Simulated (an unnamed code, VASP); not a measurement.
# CdS in two plane-wave programs

One calculation is typed for both programs; each brings its own data sets and cutoff. How far apart do they land?

Calculated with the unnamed code; plane waves, with VASP 6.6.1 beside it; band structure at HSE06 and band structure at PBE0.

### Step 1. Set-up

It takes space group Fm-3m (No. 225, cubic). Conventional cell: a = 5.506 Å, b = 5.506 Å, c = 5.506 Å, α = 90.00°, β = 90.00°, γ = 90.00°. Cd has 6 S at 2.75 Å nearest. Nearest to S lie 6 Cd at 2.75 Å. Farther neighbours and most contacts between anions are not listed.

Structure file:

```cif
data_structure
_symmetry_space_group_name_H-M 'P 1'
_symmetry_Int_Tables_number 1
_cell_length_a 3.8937
_cell_length_b 3.8937
_cell_length_c 3.8937
_cell_angle_alpha 60.000
_cell_angle_beta 60.000
_cell_angle_gamma 60.000
_cell_volume 41.74
loop_
_atom_site_label
_atom_site_type_symbol
_atom_site_fract_x
_atom_site_fract_y
_atom_site_fract_z
_atom_site_occupancy
Cd1 Cd 0.00000 0.00000 0.00000 1
S2 S 0.50000 0.50000 0.50000 1
```

### Step 2. VASP: band structure, HSE06

Levels along a path test the potential and the projectors away from the mesh points.

Lines of VASP's logs that name or quote its potential files are left out.

File INCAR:

```
SYSTEM = CdS
PREC = Accurate
ENCUT = 350
EDIFF = 1E-06
NELM = 100
ISMEAR = 0
SIGMA = 0.03
LREAL = .FALSE.
ALGO = Normal
LHFCALC = .TRUE.
AEXX = 0.25
GGA = PE
HFSCREEN = 0.2
LASPH = .TRUE.
NBANDS = 15
PRECFOCK = Fast
LORBIT = 11
LWAVE = .FALSE.
LCHARG = .FALSE.
KPAR = 4
```

File POSCAR:

```
CdS
1.0
    0.0000000000      2.7532440000      2.7532440000
    2.7532440000      0.0000000000      2.7532440000
    2.7532440000      2.7532440000      0.0000000000
Cd S
1 1
Direct
    0.0000000000      0.0000000000      0.0000000000
    0.5000000000      0.5000000000      0.5000000000
```

File KPOINTS:

```
Automatic mesh
0
Gamma
5 5 5
0 0 0
```

File KPOINTS_OPT:

```
Line mode
10
Line-mode
Reciprocal
  0.00000000   0.00000000   0.00000000 GAMMA
  0.50000000   0.00000000   0.50000000 X

  0.50000000   0.00000000   0.50000000 X
  0.50000000   0.25000000   0.75000000 W

  0.50000000   0.25000000   0.75000000 W
  0.37500000   0.37500000   0.75000000 K

  0.37500000   0.37500000   0.75000000 K
  0.00000000   0.00000000   0.00000000 GAMMA

  0.00000000   0.00000000   0.00000000 GAMMA
  0.50000000   0.50000000   0.50000000 L

  0.50000000   0.50000000   0.50000000 L
  0.62500000   0.25000000   0.62500000 U

  0.62500000   0.25000000   0.62500000 U
  0.50000000   0.25000000   0.75000000 W

  0.50000000   0.25000000   0.75000000 W
  0.50000000   0.50000000   0.50000000 L

  0.50000000   0.50000000   0.50000000 L
  0.37500000   0.37500000   0.75000000 K

  0.62500000   0.25000000   0.62500000 U
  0.50000000   0.00000000   0.50000000 X
```

The projector-augmented-wave data sets are Cd and S (PBE family, release 64).

On the command line:

```console
$ mpirun -np 4 vasp_std
```

Numbers of over 12 decimals in the logs are rounded to 6 here.

Log:

```text
[banner, memory and clock lines left out]
running    4 mpi-ranks, on    1 nodes
 distrk:  each k-point on    1 cores,    4 groups
 distr:  one band on    1 cores,    1 groups

 POSCAR found type information on POSCAR CdS
 POSCAR found :  2 types and       2 ions
 LDA part: xc-table for (Slater+PW92), standard interpolation
 found WAVECAR, reading the header
 POSCAR, INCAR and KPOINTS ok, starting setup
 FFT: planning ... GRIDC
 FFT: planning ... GRID_SOFT
 FFT: planning ... GRID
 reading WAVECAR
 the WAVECAR file was read successfully
 initial charge from wavefunction
 entering main loop
       N       E                     dE             d eps       ncg     rms          rms(c)
DAV:   1    -0.736061872550E+01   -0.73606E+01   -0.11779E+00   321   0.117E+01    0.318E+00
DAV:   2    -0.735244241784E+01    0.81763E-02   -0.76620E-02   349   0.375E+00    0.169E+00
DAV:   3    -0.734410512725E+01    0.83373E-02   -0.15536E-02   377   0.147E+00    0.101E+00
DAV:   4    -0.734311632241E+01    0.98880E-03   -0.27228E-03   363   0.515E-01    0.654E-01
DAV:   5    -0.734296592202E+01    0.15040E-03   -0.30012E-04   356   0.165E-01    0.401E-01
DAV:   6    -0.734288857305E+01    0.77349E-04   -0.24868E-05   370   0.552E-02    0.229E-01
DAV:   7    -0.734285714212E+01    0.31431E-04   -0.10900E-05   335   0.291E-02    0.126E-01
DAV:   8    -0.734284610499E+01    0.11037E-04   -0.42643E-06   349   0.170E-02    0.684E-02
DAV:   9    -0.734284223265E+01    0.38723E-05   -0.11856E-06   227   0.100E-02    0.384E-02
DAV:  10    -0.734284081875E+01    0.14139E-05   -0.47082E-07   185   0.673E-03    0.219E-02
DAV:  11    -0.734284022329E+01    0.59545E-06   -0.17381E-07   185   0.420E-03
   1 F= -.73428402E+01 E0= -.73428402E+01  d E =-.890031E-13
 Start KPOINTS_OPT (optional k-point list driver)
k-point batch [1-10\100]
       N       E                     dE             ncg
DAV:   1     0.287821936042E+03   -0.21458E+04      308
DAV:   2    -0.822005708328E+03   -0.11098E+04      349
DAV:   3    -0.872079043785E+03   -0.50073E+02      377
DAV:   4    -0.872638470294E+03   -0.55943E+00      398
DAV:   5    -0.872642069649E+03   -0.35994E-02      384
DAV:   6    -0.872642098537E+03   -0.28888E-04      370
DAV:   7    -0.872642098940E+03   -0.40366E-06      298
[...]
k-point batch [91-100\100]
       N       E                     dE             ncg
DAV:   1     0.181467034208E+03   -0.54265E+04      316
DAV:   2    -0.869167273613E+03   -0.10506E+04      377
DAV:   3    -0.914652199862E+03   -0.45485E+02      356
DAV:   4    -0.915119784477E+03   -0.46758E+00      384
DAV:   5    -0.915123036165E+03   -0.32517E-02      391
DAV:   6    -0.915123063059E+03   -0.26894E-04      370
DAV:   7    -0.915123063402E+03   -0.34334E-06      290
```

Parts of OUTCAR (step 2):

```text
ion  position               nearest neighbor table
   1  0.000  0.000  0.000-   2 2.75   2 2.75   2 2.75   2 2.75   2 2.75   2 2.75
   2  0.500  0.500  0.500-   1 2.75   1 2.75   1 2.75   1 2.75   1 2.75   1 2.75

  LATTYP: Found a face centered cubic cell.
 ALAT       =     5.5064880000

 Subroutine GETGRP returns: Found 48 space group operations
 (whereof 48 operations were pure point group operations)

The static configuration has the point symmetry O_h .

 Found     10 irreducible k-points:

   k-points           NKPTS =     10   k-points in BZ     NKDIM =    125   number of bands    NBANDS=     15

   dimension x,y,z NGX =    24 NGY =   24 NGZ =   24
   dimension x,y,z NGXF=    48 NGYF=   48 NGZF=   48

   ENCUT  =  350.0 eV  25.72 Ry    5.07 a.u.   5.94  5.94  5.94*2*pi/ulx,y,z

   NELECT =      18.0000    total number of electrons

 k-points in reciprocal lattice and weights: Automatic mesh
   0.00000000  0.00000000  0.00000000       0.008
   0.20000000  0.00000000  0.00000000       0.064
   0.40000000  0.00000000  0.00000000       0.064
   0.20000000  0.20000000  0.00000000       0.048
   0.40000000  0.20000000  0.00000000       0.192
  -0.40000000  0.20000000  0.00000000       0.192
  -0.20000000  0.20000000  0.00000000       0.096
   0.40000000  0.40000000  0.00000000       0.048
  -0.40000000  0.40000000  0.00000000       0.096
  -0.40000000  0.40000000  0.20000000       0.192

  exchange ACFDT corr.  =         0.00000000  see jH, gK, PRB 81, 115126

 average (electrostatic) potential at core
       1 -31.6973       2 -84.0853

 E-fermi :   2.2559

 k-point     1 :       0.0000    0.0000    0.0000
  band No.  band energies     occupation
    ...
      5      -6.6885      2.00000
      6      -6.6884      2.00000
      7       1.3904      2.00000
      8       1.3904      2.00000
      9       1.3904      2.00000
     10       3.9438      0.00000
     11      12.4614      0.00000
     12      12.4614      0.00000
     13      12.4614      0.00000
     14      14.4818      0.00000
    ...

 k-point     2 :       0.2000    0.0000    0.0000
  band No.  band energies     occupation
    ...
      5      -6.6275      2.00000
      6      -6.6274      2.00000
      7      -0.7565      2.00000
      8       1.6106      2.00000
      9       1.6106      2.00000
     10       5.9593      0.00000
     11      10.4543      0.00000
     12      11.3539      0.00000
     13      11.3539      0.00000
     14      13.8143      0.00000
    ...

 k-point     3 :       0.4000    0.0000    0.0000
  band No.  band energies     occupation
    ...
      5      -6.5208      2.00000
      6      -6.5207      2.00000
      7      -2.7680      2.00000
      8       2.0103      2.00000
      9       2.0103      2.00000
     10       6.6458      0.00000
     11       9.4140      0.00000
     12       9.4140      0.00000
     13      10.1959      0.00000
     14      14.8945      0.00000
    ...

  energy-cutoff  :      350.00
  volume of cell :       41.74
      direct lattice vectors                 reciprocal lattice vectors
     0.000000000  2.753244000  2.753244000    -0.181603955  0.181603955  0.181603955
     2.753244000  0.000000000  2.753244000     0.181603955 -0.181603955  0.181603955
     2.753244000  2.753244000  0.000000000     0.181603955  0.181603955 -0.181603955

 POSITION                                       TOTAL-FORCE (eV/Angst)
 -----------------------------------------------------------------------------------
      0.00000      0.00000      0.00000        -0.000000      0.000000      0.000000
      2.75324      2.75324      2.75324         0.000000     -0.000000     -0.000000
 -----------------------------------------------------------------------------------
    total drift:                               -0.000024     -0.000000     -0.000010

  FREE ENERGIE OF THE ION-ELECTRON SYSTEM (eV)
  ---------------------------------------------------
  free  energy   TOTEN  =        -7.3428402233 eV

  energy  without entropy=       -7.3428402233  energy(sigma->0) =       -7.34284022

 total charge
# of ion       s       p       d       tot
------------------------------------------
    1        0.333   0.231   9.610  10.174
    2        1.327   2.401   0.000   3.728
--------------------------------------------------
tot          1.660   2.632   9.610  13.902

[... 3 further parts left out ...]
```

The k-mesh is coarse for exact exchange; levels may shift by about 0.1 eV on a finer one.

### Step 3. The unnamed code: band structure, HSE06

The unnamed code runs on its default PAW (the set named soft_2) files.

The same cell, functional, mesh and smearing now go to the unnamed code, which takes its cutoff from its data sets.

File input.yaml:

```yaml
crystal:
  lattice:
    - [0.0, 2.753244, 2.753244]
    - [2.753244, 0.0, 2.753244]
    - [2.753244, 2.753244, 0.0]
  atoms:
    - { symbol: Cd, position: [0.0, 0.0, 0.0] }
    - { symbol: S, position: [0.5, 0.5, 0.5] }
hamiltonian:
  xc: { exchange: pbe, correlation: pbe, exx: { coeff: 0.25, omega: 0.2 } }
  pseudopotentials: { kind: paw }
kpoints:
  mp_grid: { grid: [5, 5, 5] }
  band_path:
    path:
      - [0.0, 0.0, 0.0]
      - [0.5, 0.0, 0.5]
      - [0.5, 0.22222, 0.72222]
      - [0.40278, 0.34722, 0.75]
      - [0.20833, 0.20833, 0.41667]
      - [0.125, 0.125, 0.25]
      - [0.27778, 0.27778, 0.27778]
      - [0.55556, 0.38889, 0.55556]
      - [0.58333, 0.25, 0.66667]
      - [0.5, 0.30556, 0.69444]
      - [0.48611, 0.48611, 0.52778]
      - [0.625, 0.25, 0.625]
      - [0.5, 0.0, 0.5]
    npoints: 1
scf:
  occupations: { method: gaussian, width: 0.03 }
  n_extra_bands: 7
output:
  forces: true
  stress: true
  eigenvalues: true
```

On the command line:

```console
$ dft run input.yaml --threads 4 --pin off --max-ram 9216MiB --backend cpu --events-out ev --progress --plain --runs-dir out
```

Log:

```text
Warning: output.stress: scf.convergence.dr2_threshold = 1e-7 eV (the SCF's general default) is looser than the 2e-10 eV advised for a printed stress (1e-10 eV for each atom of the cell: 2). What an SCF threshold leaves in a stress goes as its square root, and in the free energy as the threshold itself, and one threshold admits the most on a small cell: [figures from the program's tests cut] Set scf.convergence.dr2_threshold to 2e-10 eV or tighter. The threshold is an SCF's pass mark: one that does not reach it within its budget of iterations ends unconverged, or closes short of it on a stop that the run arms, and scf.convergence.dr2_threshold's page says what that costs each kind of run
Warning: output.stress: scf.exx.energy_threshold = 1e-6 eV is looser than the 2e-8 eV advised for a stress under a hybrid functional (1e-8 eV for each atom of the cell: 2). Every SCF of the exchange loop can meet its threshold on dr2 while the loop round them stops early: no threshold on dr2 bounds what that leaves in the stress. Set scf.exx.energy_threshold to 2e-8 eV or tighter. The threshold is the loop's pass mark: a loop that does not reach it within its budget of cycles ends unconverged, and scf.exx.energy_threshold's page has the law
scf.n_extra_bands = 7 over 13 filled bands (N_el = 26.0): the run solves 20 bands
Engine: dft, aarch64-unknown-linux-gnu
Pseudopotentials: kind: paw
Pseudopotential: Cd, paw, valence charge 20, recommended cutoff 420 eV (normal), Cd.paw
Pseudopotential: S, paw, valence charge 6, recommended cutoff 420 eV (normal), S.paw
Functional definition: unnamed
  parameter a_1 = 0.25
  parameter omega_1 = 0.2/angstrom
  exchange = pbe_x + (-a_1)*pbe_x_sr(omega_1) + a_1*exact_x_sr(omega_1)
  correlation = pbe_c
Crystal: 2 atoms, lattice volume = 41.741 Å³
Basis set: ecut = 420 eV, 869 PW (Γ), exchange–correlation on 54×54×54 points (8 copies of the dense FFT grid, shifted against one another)
Bands: 20, of which v1, the nominal top of the filled ones, is band 13 counted from 1 (12 counted from 0)
Symmetry: 48 space group operations
Space group: Fm-3m (ITA 225), of the structure as read, at distance tolerance 3.5e-5 Å
k-points: 10 of 125
Non-local potential: Cd, projectors of the file, l = 0: 3, l = 1: 2, l = 2: 2, l = 3: 1
Non-local potential: S, projectors of the file, l = 0: 2, l = 1: 2, l = 2: 2
PAW form: soft (Blöchl's): semilocal exchange-correlation on the pseudo side does not see the compensation charge
PAW frozen core: Cd, regenerated for the run's functional, and the local potential with it (the file was generated under x = pbe(κ = 0.804, μ = 0.219515), c = pbe(β = 0.066725))
PAW frozen core: S, regenerated for the run's functional, and the local potential with it (the file was generated under x = pbe(κ = 0.804, μ = 0.219515), c = pbe(β = 0.066725))
PAW one-centre angular grid: Cd, 590 points (default); XC on 64 Gauss nodes
PAW one-centre angular grid: S, 110 points (default); XC on 64 Gauss nodes
Initial density: superposition of atomic densities (neutral atoms: chi_scale 0, normalization atom), corrected by the library's trained network
Initial wavefunctions: pseudopotential atomic-orbital guess
Functional: x = pbe(κ = 0.804, μ = 0.219515), c = pbe(β = 0.066725), warm-up for x = pbe(κ = 0.804, μ = 0.219515) + 0.25 (exact − pbe) at short range (hse, ω = 0.2 Å⁻¹), c = pbe(β = 0.066725)
SCF iter   1: F=—  HF=-9157.535162 eV  |F-HF|=—  |Δ(HF+E_count)|=         —  Δρ=1.46e-3  dr2=1.34e-3  ethr=1.77e-3  ⟨swp⟩=10.2  Hψ=972  notcnv=0
preconditioner: auto → none  [insulator: Δε(μ)=0.774 eV  Ē_g=15.056 eV  σ=0.030 eV  W_gap=1.00  n_scr=14 (ndim 8)  ℏωp=24.4 eV  f_vac=0.007  D(μ)=0.00/eV (n_scr^D=0)]
SCF iter   2: F=—  HF=-9157.535040 eV  |F-HF|=—  |Δ(HF+E_count)|=   1.22e-4  Δρ=7.71e-4  dr2=1.97e-4  ethr=5.15e-6  ⟨swp⟩=4.6  Hψ=546  notcnv=0  defer=1
SCF iter   3: F=-9157.535038 eV  HF=-9157.535019 eV  |F-HF|=1.91e-5  |Δ(HF+E_count)|=   2.09e-5  Δρ=3.10e-4  dr2=2.51e-5  ethr=7.60e-7  ⟨swp⟩=3.0  Hψ=385  notcnv=0
SCF 1 stopped early in 3 iterations: F = -9157.535038 eV  dr2 = 2.51e-5
  greatest PAW one-centre occupation: 1.000 electrons in one spin orbital (limit 2), on the Cd atom at site 0 (counted from 0), in its partial waves of l = 0
Initial density: handed on by an earlier stage of this run
Initial wavefunctions: those handed on with the density
Functional: x = pbe(κ = 0.804, μ = 0.219515) + 0.25 (exact − pbe) at short range (hse, ω = 0.2 Å⁻¹), c = pbe(β = 0.066725)
Exchange kernel: α = 0.2500, screened, ω = 0.2000 Å⁻¹, Wigner–Seitz truncation, v(0) = 1124.9544 eV·Å³, q-mesh 5×5×5, nearest image of the exchange supercell L = 19.47 Å, pair-density grid 15×15×15, without the augmentation charges, whose exchange is taken in its separable form by FFT convolution over the k-point mesh (sized by the pseudopotential files, 24×24×24 at the most), smooth part of the exact exchange by density-matrix convolution
Frozen-core exchange: fock
SCF iter   1: F=—  HF=-9161.905775 eV  |F-HF|=—  |Δ(HF+E_count)|=         —  Δρ=7.73e-3  dr2=1.72e-2  ethr=9.66e-7  ⟨swp⟩=6.5  Hψ=936  notcnv=0
preconditioner: auto → none  [insulator: Δε(μ)=1.696 eV  Ē_g=17.288 eV  σ=0.030 eV  W_gap=1.00  n_scr=14 (ndim 8)  ℏωp=24.4 eV  f_vac=0.007  D(μ)=0.00/eV (n_scr^D=0)]
SCF iter   2: F=—  HF=-9161.901771 eV  |F-HF|=—  |Δ(HF+E_count)|=   4.00e-3  Δρ=2.84e-3  dr2=2.54e-3  ethr=9.66e-7  ⟨swp⟩=4.0  Hψ=585  notcnv=0
SCF iter   3: F=—  HF=-9161.909920 eV  |F-HF|=—  |Δ(HF+E_count)|=   8.15e-3  Δρ=1.88e-3  dr2=9.81e-4  ethr=9.66e-7  ⟨swp⟩=4.1  Hψ=556  notcnv=0
SCF iter   4: F=—  HF=-9161.909721 eV  |F-HF|=—  |Δ(HF+E_count)|=   1.98e-4  Δρ=3.76e-4  dr2=5.12e-5  ethr=9.66e-7  ⟨swp⟩=3.0  Hψ=410  notcnv=0
SCF iter   5: F=—  HF=-9161.909842 eV  |F-HF|=—  |Δ(HF+E_count)|=   1.21e-4  Δρ=1.79e-4  dr2=1.22e-5  ethr=1.37e-7  ⟨swp⟩=3.0  Hψ=386  notcnv=0
iter 6 solved again at ethr=5.23e-10 eV; its pass at ethr=4.28e-8 eV (dr2=1.36e-7 eV) is discarded
SCF iter   6: F=-9161.909839 eV  HF=-9161.909839 eV  |F-HF|=2.71e-7  |Δ(HF+E_count)|=   2.84e-6  Δρ=2.66e-5  dr2=1.18e-6  ethr=5.23e-10  ⟨swp⟩=4.0  Hψ=890  notcnv=0  defer=4
SCF 2 stopped early in 6 iterations: F = -9161.909839 eV  dr2 = 1.18e-6
  greatest PAW one-centre occupation: 1.001 electrons in one spin orbital (limit 2), on the Cd atom at site 0 (counted from 0), in its partial waves of l = 1
hybrid outer 1: dexx = +9.641e-3 eV, tail = 2.61e-5 eV
Exchange kernel: α = 0.2500, screened, ω = 0.2000 Å⁻¹, Wigner–Seitz truncation, v(0) = 1124.9544 eV·Å³, q-mesh 5×5×5, nearest image of the exchange supercell L = 19.47 Å, pair-density grid 15×15×15, without the augmentation charges, whose exchange is taken in its separable form by FFT convolution over the k-point mesh (sized by the pseudopotential files, 24×24×24 at the most), smooth part of the exact exchange by density-matrix convolution
Frozen-core exchange: fock
SCF iter   1: F=—  HF=-9161.909876 eV  |F-HF|=—  |Δ(HF+E_count)|=         —  Δρ=5.32e-5  dr2=3.01e-7  ethr=5.01e-7  ⟨swp⟩=3.4  Hψ=437  notcnv=0
preconditioner: auto → none  [insulator: Δε(μ)=1.759 eV  Ē_g=17.247 eV  σ=0.030 eV  W_gap=1.00  n_scr=14 (ndim 8)  ℏωp=24.4 eV  f_vac=0.007  D(μ)=0.00/eV (n_scr^D=0)]
SCF iter   2: F=—  HF=-9161.909876 eV  |F-HF|=—  |Δ(HF+E_count)|=   1.47e-8  Δρ=1.84e-5  dr2=7.46e-8  ethr=1.08e-9  ⟨swp⟩=3.5  Hψ=459  notcnv=0
SCF iter   3: F=—  HF=-9161.909876 eV  |F-HF|=—  |Δ(HF+E_count)|=   1.29e-8  Δρ=3.92e-6  dr2=1.61e-8  ethr=2.15e-10  ⟨swp⟩=3.0  Hψ=395  notcnv=0
SCF iter   4: F=-9161.909876 eV  HF=-9161.909876 eV  |F-HF|=3.43e-9  |Δ(HF+E_count)|=   7.26e-8  Δρ=2.58e-6  dr2=4.02e-9  ethr=9.20e-12  ⟨swp⟩=4.0  Hψ=569  notcnv=0
SCF 3 converged in 4 iterations: F = -9161.909876 eV  dr2 = 4.02e-9
  Residual-converged pass: ⟨swp⟩=2.0  Hψ=253  notcnv=0  max |occ|·‖R‖ = 2.3e-6 eV (tolerance 2.4e-6 eV)  dr2=4.02e-9  dr2_onsite=2.35e-10  max |Δocc| = 0.0e0
hybrid outer 2: dexx = +2.150e-7 eV, tail = 3.02e-8 eV, Δε = 2.83e-3 eV (about 1.15e-4 eV left of the loop's levels)
NSCF: frozen V_eff on 13 k-points
hybrid SCF converged: 2 outer / 10 inner (+3 warm-up), last move |dexx| = 2.15e-7 eV, tail = 3.02e-8 eV
Stability not checked: this state was not tested for a lower state beside it, because the functional holds exact exchange (a hybrid, or Hartree-Fock), whose exchange loop this test does not read (fock_operator; see scf.lower_state_search)
Free energy (F): -9161.909876 eV
Frozen-core exchange: fock
Harris-Foulkes:  -9161.909876 eV  (|F-HF|=3.43e-9)
Internal energy: -9161.909876 eV  (E = F + TS)
E sigma→0 (E₀):  -9161.909876 eV
Fermi energy:    9.648871 eV
--- Per-component energies (eV) ---
  E_band       = -511.780673
  E_kinetic    = 611.633333
  E_local      = -3573.124131  (includes V_loc(G=0)·N_el)
  E_nonlocal   = 63.934008
  E_hartree    = 1655.503001
  E_xc         = -218.223413
  E_vxc        = -244.805879  (∫ρ·V_xc dr)
  E_exx        = -99.988962  (= α·E_x^exact, valence–valence)
  E_paw        = -4645.260917  (= ΣΔE_a)
  E_vpaw       = -480.448782  (= ΣTr[D̂ρ^β])
  E_aug_tail   = 0.000016  (compensation charges beyond the density's cutoff)
  E_ewald      = -2955.687317
  E_core_change = -0.695494  (= ΣΔE_core)
  E_smearing   = -0.000000  (= −TS)
  E_closure    = -0.000000  (closes the sum)
  Σ components = -9161.909876   (vs F -9161.909876, Δ=0.00e0)
--- Forces (eV/Å), atoms counted from 1 ---
  atom   1  Cd    -0.00000000     0.00000000     0.00000000
  atom   2  S      0.00000000     0.00000000     0.00000000
  max |Σ_I F_I| component: 4.93e-30 eV/Å
--- Stress (GPa, compression-positive) ---
       -2.130462      -0.000000      -0.000000
        0.000000      -2.130462      -0.000000
        0.000000       0.000000      -2.130462
  P = ⅓ Tr σ = -2.1305 GPa (-21.305 kbar)
--- Band table (eV; the first three rows and the last of 10) ---
  k-point 0: bands = [... 9 lower, -0.0769, 8.0353, 8.0353, 8.0353, 10.6207, 19.0934, 19.0934, 19.0934, ... 3 higher]
  k-point 1: bands = [... 9 lower, -0.0157, 5.9042, 8.2619, 8.2619, 12.6310, 17.0788, 17.9951, 17.9951, ... 3 higher]
  k-point 2: bands = [... 9 lower, 0.0903, 3.9009, 8.6724, 8.6724, 13.3000, 16.0601, 16.0601, 16.8589, ... 3 higher]
  k-point 9: bands = [... 9 lower, 0.4819, 4.7577, 5.9138, 6.8984, 13.0156, 16.2776, 16.9475, 18.6074, ... 3 higher]
```

Elapsed: 21 s, on 4 threads of Arm Neoverse V2, shared host; peak memory 0.83 GiB.

In the SCF lines HF is the Harris–Foulkes energy and dr2 the Hartree energy of the density residual, in eV; the loop may stop once dr2 is under the threshold and the program's other checks hold. Hψ counts applications of the Hamiltonian.

(Part 1 of 2 ends here.)

[Lines on the potential files, build, host, timing and source positions are cut from VASP's logs without a mark.]

[Logs are printed without paths, hosts, clocks, repeated set-up lines and the standing remarks that a program may print on its own settings, such as how far it seeks lower states.]

[Hosts, paths, dates, database ids (printed as entryN), source tags and the programs' standing remarks are cut or masked in the printed files.]
